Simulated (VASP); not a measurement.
# RbBH4 (F-43m) in VASP: further runs

RbBH4 is run at these levels: PBEsol; tasks: single point.

Everything below comes from runs of VASP 6.6.1. Logs are shortened: lines on timing, memory, paths and dates and some standing lists are left out, and cuts for length are marked.

## Step 1: The cell of the first run

It takes space group F-43m (No. 216, cubic). The conventional cell has a = 6.906 Å, b = 6.906 Å, c = 6.906 Å, α = 90.00°, β = 90.00°, γ = 90.00°. Rb (site symmetry -43m) has 12 H at 2.92 Å and 6 B at 3.45 Å within 3.8 Å. Within 1.6 Å of B (site symmetry -43m) lie 4 H at 1.23 Å. H (site symmetry 3m) has 1 B at 1.23 Å within 1.6 Å.

## Step 2: Single point, PBEsol

INCAR

```
SYSTEM = RbBH4
  ALGO = Normal
  EDIFF = 1E-6
  ENCUT = 520
  GGA = PS
  ISIF = 2
  ISMEAR = 0
  LASPH = .TRUE.
  LCHARG = .FALSE.
  LREAL = .FALSE.
  LWAVE = .FALSE.
  NBANDS = 17
  NELM = 60
  PREC = Accurate
  SIGMA = 0.01
```

KPOINTS

```
k-points
0
G
  2 2 2
  0 0 0
```

POSCAR

```
RbBH4
1.0
    0.0000000000      3.4532400000      3.4532400000
    3.4532400000      0.0000000000      3.4532400000
    3.4532400000      3.4532400000      0.0000000000
Rb B H
1 1 4
Direct
    0.0000000000      0.0000000000      0.0000000000
    0.5000000000      0.5000000000      0.5000000000
    0.6024150000      0.6024150000      0.6024150000
    0.1927540000      0.6024150000      0.6024150000
    0.6024150000      0.6024150000      0.1927540000
    0.6024150000      0.1927540000      0.6024150000
```

Potentials or basis: VASP PAW PBE potentials, release 64 (Rb_sv, B, H).

Started as:

```
$ cat potpaw_PBE.64/Rb_sv/POTCAR potpaw_PBE.64/B/POTCAR potpaw_PBE.64/H/POTCAR > POTCAR
$ mpirun -np 1 vasp_std > vasp.out
```

OUTCAR:

```text
SYSTEM = RbBH4
   EDIFF = 1E-6
   ENCUT = 520
   GGA = PS
   ISIF = 2
   ISMEAR = 0
   LASPH = .TRUE.
   LREAL = .FALSE.
   NELM = 60
   PREC = Accurate

 ion  position               nearest neighbor table
   1  0.000  0.000  0.000-   5 2.92   6 2.92   4 2.92   5 2.92   4 2.92   6 2.92   3 2.92   3 2.92
                             3 2.92   4 2.92   5 2.92   6 2.92   2 3.45   2 3.45   2 3.45   2 3.45
   2  0.500  0.500  0.500-   3 1.23   4 1.23   5 1.23   6 1.23   1 3.45   1 3.45   1 3.45   1 3.45
                             1 3.45   1 3.45
   3  0.602  0.602  0.602-   2 1.23   1 2.92   1 2.92   1 2.92
   4  0.193  0.602  0.602-   2 1.23   1 2.92   1 2.92   1 2.92
   5  0.602  0.602  0.193-   2 1.23   1 2.92   1 2.92   1 2.92
   6  0.602  0.193  0.602-   2 1.23   1 2.92   1 2.92   1 2.92

  LATTYP: Found a face centered cubic cell.
 ALAT       =     6.9064800000

  Lattice vectors:

 A1 = (   0.0000000000,   3.4532400000,   3.4532400000)
 A2 = (   3.4532400000,   0.0000000000,   3.4532400000)
 A3 = (   3.4532400000,   3.4532400000,   0.0000000000)

Analysis of symmetry for initial positions (statically):
=====================================================================
 Subroutine PRICEL returns:
 Original cell was already a primitive cell.

 Routine SETGRP: Setting up the symmetry group for a
 face centered cubic supercell.

 Subroutine GETGRP returns: Found 24 space group operations
 (whereof 24 operations were pure point group operations)
 out of a pool of 48 trial point group operations.

The static configuration has the point symmetry T_d .

Analysis of symmetry for dynamics (positions and initial velocities):
=====================================================================
 Subroutine PRICEL returns:
 Original cell was already a primitive cell.

 Routine SETGRP: Setting up the symmetry group for a
 face centered cubic supercell.

 Subroutine GETGRP returns: Found 24 space group operations
 (whereof 24 operations were pure point group operations)
 out of a pool of 48 trial point group operations.

The dynamic configuration has the point symmetry T_d .

 Subroutine INISYM returns: Found 24 space group operations
 (whereof 24 operations are pure point group operations),
 and found     1 'primitive' translations

----------------------------------------------------------------------------------------

                                     Primitive cell

  volume of cell :      82.3589

  direct lattice vectors                    reciprocal lattice vectors
     0.000000000  3.453240000  3.453240000    -0.144791558  0.144791558  0.144791558
     3.453240000  0.000000000  3.453240000     0.144791558 -0.144791558  0.144791558
     3.453240000  3.453240000  0.000000000     0.144791558  0.144791558 -0.144791558

  length of vectors
     4.883618842  4.883618842  4.883618842     0.250786335  0.250786335  0.250786335

  position of ions in fractional coordinates (direct lattice)
     0.000000000  0.000000000  0.000000000
     0.500000000  0.500000000  0.500000000
     0.602415000  0.602415000  0.602415000
     0.192754000  0.602415000  0.602415000
     0.602415000  0.602415000  0.192754000
     0.602415000  0.192754000  0.602415000

  ion indices of the primitive-cell ions
   primitive index   ion index
                 1           1
                 2           2
                 3           3
                 4           4
                 5           5
                 6           6

----------------------------------------------------------------------------------------

 KPOINTS: k-points

Automatic generation of k-mesh.
 Grid dimensions read from file:
 generate k-points for:    2    2    2

 Generating k-lattice:

  Cartesian coordinates                     Fractional coordinates (reciprocal lattice)
    -0.072395779  0.072395779  0.072395779     0.500000000  0.000000000  0.000000000
     0.072395779 -0.072395779  0.072395779     0.000000000  0.500000000  0.000000000
     0.072395779  0.072395779 -0.072395779     0.000000000  0.000000000  0.500000000

  Length of vectors
     0.125393168  0.125393168  0.125393168

  Shift w.r.t. Gamma in fractional coordinates (k-lattice)
     0.000000000  0.000000000  0.000000000

 Subroutine IBZKPT returns following result:
 ===========================================

 Found      3 irreducible k-points:

 Following reciprocal coordinates:
            Coordinates               Weight
  0.000000  0.000000  0.000000      1.000000
  0.500000  0.000000  0.000000      4.000000
  0.500000  0.500000  0.000000      3.000000
   k-points           NKPTS =      3   k-points in BZ     NKDIM =      3   number of bands    NBANDS=     17
   number of dos      NEDOS =    301   number of ions     NIONS =      6
   total plane-waves  NPLWV =  46656
   dimension x,y,z NGX =    36 NGY =   36 NGZ =   36
   dimension x,y,z NGXF=    72 NGYF=   72 NGZF=   72
   ions per type =               1   1   4
   NGX,Y,Z   is equivalent  to a cutoff of  12.25, 12.25, 12.25 a.u.
   NGXF,Y,Z  is equivalent  to a cutoff of  24.51, 24.51, 24.51 a.u.
 SYSTEM =  RbBH4
   PREC   = accura    normal or accurate (medium, high low for compatibility)
   ISTART =      0    job   : 0-new  1-cont  2-samecut
   ICHARG =      2    charge: 1-file 2-atom 10-const
   ISPIN  =      1    spin polarized calculation?
   LNONCOLLINEAR =      F non collinear calculations
   LSORBIT =      F    spin-orbit coupling
   LASPH  =      T    aspherical Exc in radial PAW
   ENCUT  =  520.0 eV  38.22 Ry    6.18 a.u.   9.08  9.08  9.08*2*pi/ulx,y,z
   NELM   =     60;   NELMIN=  2; NELMDL= -5     # of ELM steps
   EDIFF  = 0.1E-05   stopping-criterion for ELM
   LREAL  =      F    real-space projection
   EDIFFG = 0.1E-04   stopping-criterion for IOM
   NSW    =      0    number of steps for IOM
   IBRION =     -1    ionic relax: 0-MD 1-quasi-New 2-CG
   NFREE  =      0    steps in history (QN), initial steepest desc. (CG)
   ISIF   =      2    stress and relaxation
   ISYM   =      2    0-nonsym 1-usesym 2-fastsym
   POTIM  = 0.5000    time-step for ionic-motion
   TEBEG  =    0.0;   TEEND  =   0.0 temperature during run
   PSTRESS=    0.0 pullay stress
   NELECT =      16.0000    total number of electrons
   NUPDOWN=      -1.0000    fix difference up-down
   EMIN   =  10.00;   EMAX   =-10.00  energy-range for DOS
   EFERMI =   0.00;   METHOD = LEGACY
   ISMEAR =     0;   SIGMA  =   0.01  broadening in eV -4-tet -1-fermi 0-gaus
   EFERMI_NEDOS =   21; number of points for ismear=-14 and -15
   IALGO  =     38    algorithm
   IMIX   =      4    mixing-type and parameters
     AMIX     =   0.40;   BMIX     =  1.00
     AMIX_MAG =   1.60;   BMIX_MAG =  1.00
  volume/ion in A,a.u.               =      13.73        92.63
  Fermi-wavevector in a.u.,A,eV,Ry     =   0.948152  1.791748 12.231537  0.898993
  Thomas-Fermi vector in A             =   2.076313
   LORBIT       =      0    0 simple, 1 ext, 2 COOP (PROOUT), +10 PAW based schemes
   GGA     = PS    functional components
   LHFCALC =     F    Hartree Fock is set to
   AEXX    =    0.0000 exact exchange contribution
   IVDW    =     0    specifies the selected vdW correction
   LEPSILON=     F    determine dielectric tensor
   LRPA    =     F    only Hartree local field effects (RPA)
 non-spin polarized calculation
 Gauss-broadening in eV      SIGMA  =   0.01
  energy-cutoff  :      520.00
  volume of cell :       82.36
 maximum number of plane-waves:      2252
   NGX = 19   NGY = 19   NGZ = 19

 number of electron      15.9999999 magnetization

 Free energy of the ion-electron system (eV)
  ---------------------------------------------------
  ext. energy  EPLUGINS =         0.00000000
  ---------------------------------------------------
  free energy    TOTEN  =       -23.43071044 eV

  energy without entropy =      -23.43071044  energy(sigma->0) =      -23.43071044

 E-fermi :  -3.3114     XC(G=0):  -7.3951

 val. band max:       -3.3848978957   @ k =   0.0000   0.0000   0.0000
 cond. band min:       2.5003843806   @ k =   0.5000   0.5000   0.0000
 fundamental gap:      5.8852822763
 Fermi energy:        -3.3113919154

 k-point     1 :       0.0000    0.0000    0.0000
  band No.  band energies     occupation
      1     -27.0609      2.00000
      2     -11.1439      2.00000
      3     -11.1439      2.00000
      4     -11.1439      2.00000
      5      -9.0973      2.00000
      6      -3.3849      2.00000
[... 9 lines left out ...]
     16      11.2963      0.00000
     17      11.2963      0.00000

 k-point     2 :       0.5000    0.0000    0.0000
  band No.  band energies     occupation
      1     -27.0527      2.00000
      2     -11.5120      2.00000
      3     -11.1560      2.00000
      4     -11.1560      2.00000
      5      -8.3465      2.00000
      6      -4.4958      2.00000
[... 9 lines left out ...]
     16       8.5819      0.00000
     17       8.5819      0.00000

 k-point     3 :       0.5000    0.5000    0.0000
  band No.  band energies     occupation
      1     -27.0500      2.00000
      2     -11.3465      2.00000
      3     -11.2209      2.00000
      4     -11.2209      2.00000
      5      -8.7087      2.00000
      6      -4.1401      2.00000
[... 9 lines left out ...]
     16       8.9158      0.00000
     17       8.9158      0.00000

------------------------ aborting loop because EDIFF is reached ----------------------------------------

  FORCE on cell =-STRESS in cart. coord.  units (eV):
  Direction    XX          YY          ZZ          XY          YZ          ZX
  --------------------------------------------------------------------------------------
  -------------------------------------------------------------------------------------
  Total        0.1724447      0.1724447      0.1724447      0.0000000      0.0000000      0.0000000
  in kB        3.3546723      3.3546723      3.3546723      0.0000000      0.0000000      0.0000000
  external PRESSURE =       3.3546723 kB  Pullay stress =       0.0000000 kB

 VOLUME and BASIS-vectors are now :
 -----------------------------------------------------------------------------
  energy-cutoff  :      520.00
  volume of cell :       82.36
      direct lattice vectors                 reciprocal lattice vectors
     0.000000000  3.453240000  3.453240000    -0.144791558  0.144791558  0.144791558
     3.453240000  0.000000000  3.453240000     0.144791558 -0.144791558  0.144791558
     3.453240000  3.453240000  0.000000000     0.144791558  0.144791558 -0.144791558

 POSITION                                       TOTAL-FORCE (eV/Angst)
 -----------------------------------------------------------------------------------
      0.00000      0.00000      0.00000        -0.000000     -0.000000     -0.000000
      3.45324      3.45324      3.45324        -0.000000     -0.000000     -0.000000
      4.16057      4.16057      4.16057         0.101974      0.101974      0.101974
      4.16057      2.74591      2.74591         0.101974     -0.101974     -0.101974
      2.74591      2.74591      4.16057        -0.101974     -0.101974      0.101974
      2.74591      4.16057      2.74591        -0.101974      0.101974     -0.101974
 -----------------------------------------------------------------------------------
    total drift:                                0.000369      0.000369      0.000369

  FREE ENERGIE OF THE ION-ELECTRON SYSTEM (eV)
  ---------------------------------------------------
  free  energy   TOTEN  =       -23.4307104430 eV

  energy  without entropy=      -23.4307104430  energy(sigma->0) =      -23.43071044
```

Run time: 16 s. Hardware: 1 thread of AMD EPYC 7R13 (Zen 3), shared host; peak memory 0.17 GiB.

What came out:

- Free energy: -23.4307 eV
- Pressure: 0.3 GPa
- Largest force: 0.177 eV/Å
- Band gap on the k mesh: 5.89 eV, indirect (least direct gap 6.00 eV)

Forces in eV/Å, atoms in the order of the input:
```
Rb   0.000  0.000  0.000
B    0.000  0.000  0.000
H    0.102  0.102  0.102
H    0.102 -0.102 -0.102
H   -0.102 -0.102  0.102
H   -0.102  0.102 -0.102
```

Levels at points of the mesh, in eV from the valence-band top:
```tsv
k point	band 6	band 7	band 8	band 9	band 10	band 11
(0.00, 0.00, 0.00)	0.00	0.00	0.00	6.16	7.48	7.48
(0.50, 0.00, 0.00)	-1.11	-0.26	-0.26	7.18	8.33	9.68
(0.50, 0.50, 0.00)	-0.76	-0.11	-0.11	5.89	8.23	9.73
```

Caveat: the k points lie up to 0.79 Å⁻¹ apart; the PAW data sets were made with another functional, which shifts forces and pressure a little.

## Step 3: Single point, PBEsol

INCAR

```
SYSTEM = RbBH4
ALGO = Normal
EDIFF = 1E-7
ENCUT = 520
GGA = PS
ISIF = 2
ISMEAR = 0
LASPH = .TRUE.
LCHARG = .TRUE.
LELF = .TRUE.
LREAL = .FALSE.
LVHAR = .TRUE.
LWAVE = .FALSE.
NBANDS = 17
NELM = 100
PREC = Accurate
SIGMA = 0.01
```

KPOINTS

```
k-points
0
G
  3 3 3
  0 0 0
```

POSCAR is that of step 2.

Potentials or basis: VASP PAW PBE potentials, release 64 (Rb_sv, B, H).

Started as:

```
$ cat potpaw_PBE.64/Rb_sv/POTCAR potpaw_PBE.64/B/POTCAR potpaw_PBE.64/H/POTCAR > POTCAR
$ mpirun -np 1 vasp_std > vasp.out
```

It used 16 s of CPU time on 1 thread of AMD EPYC 7R13 Processor (Zen 3), with other jobs on the host.

It converged, with:

* Free energy: -23.4758 eV
* Pressure: 0.2 GPa
* Largest force: 0.210 eV/Å
* Band gap on the k mesh: 6.09 eV, indirect (least direct gap 6.17 eV)

Forces on the atoms (eV/Å):
```
Rb   0.000  0.000  0.000
B    0.000  0.000  0.000
H    0.121  0.121  0.121
H    0.121 -0.121 -0.121
H   -0.121 -0.121  0.121
H   -0.121  0.121 -0.121
```

Levels at points of the mesh, in eV from the valence-band top:
| k point | band 6 | band 7 | band 8 | band 9 | band 10 | band 11 |
| --- | --- | --- | --- | --- | --- | --- |
| (0.00, 0.00, 0.00) | 0.00 | 0.00 | 0.00 | 6.17 | 7.50 | 7.50 |

Caveat: the k points lie up to 0.53 Å⁻¹ apart; the PAW data sets were made with another functional, which shifts forces and pressure a little.
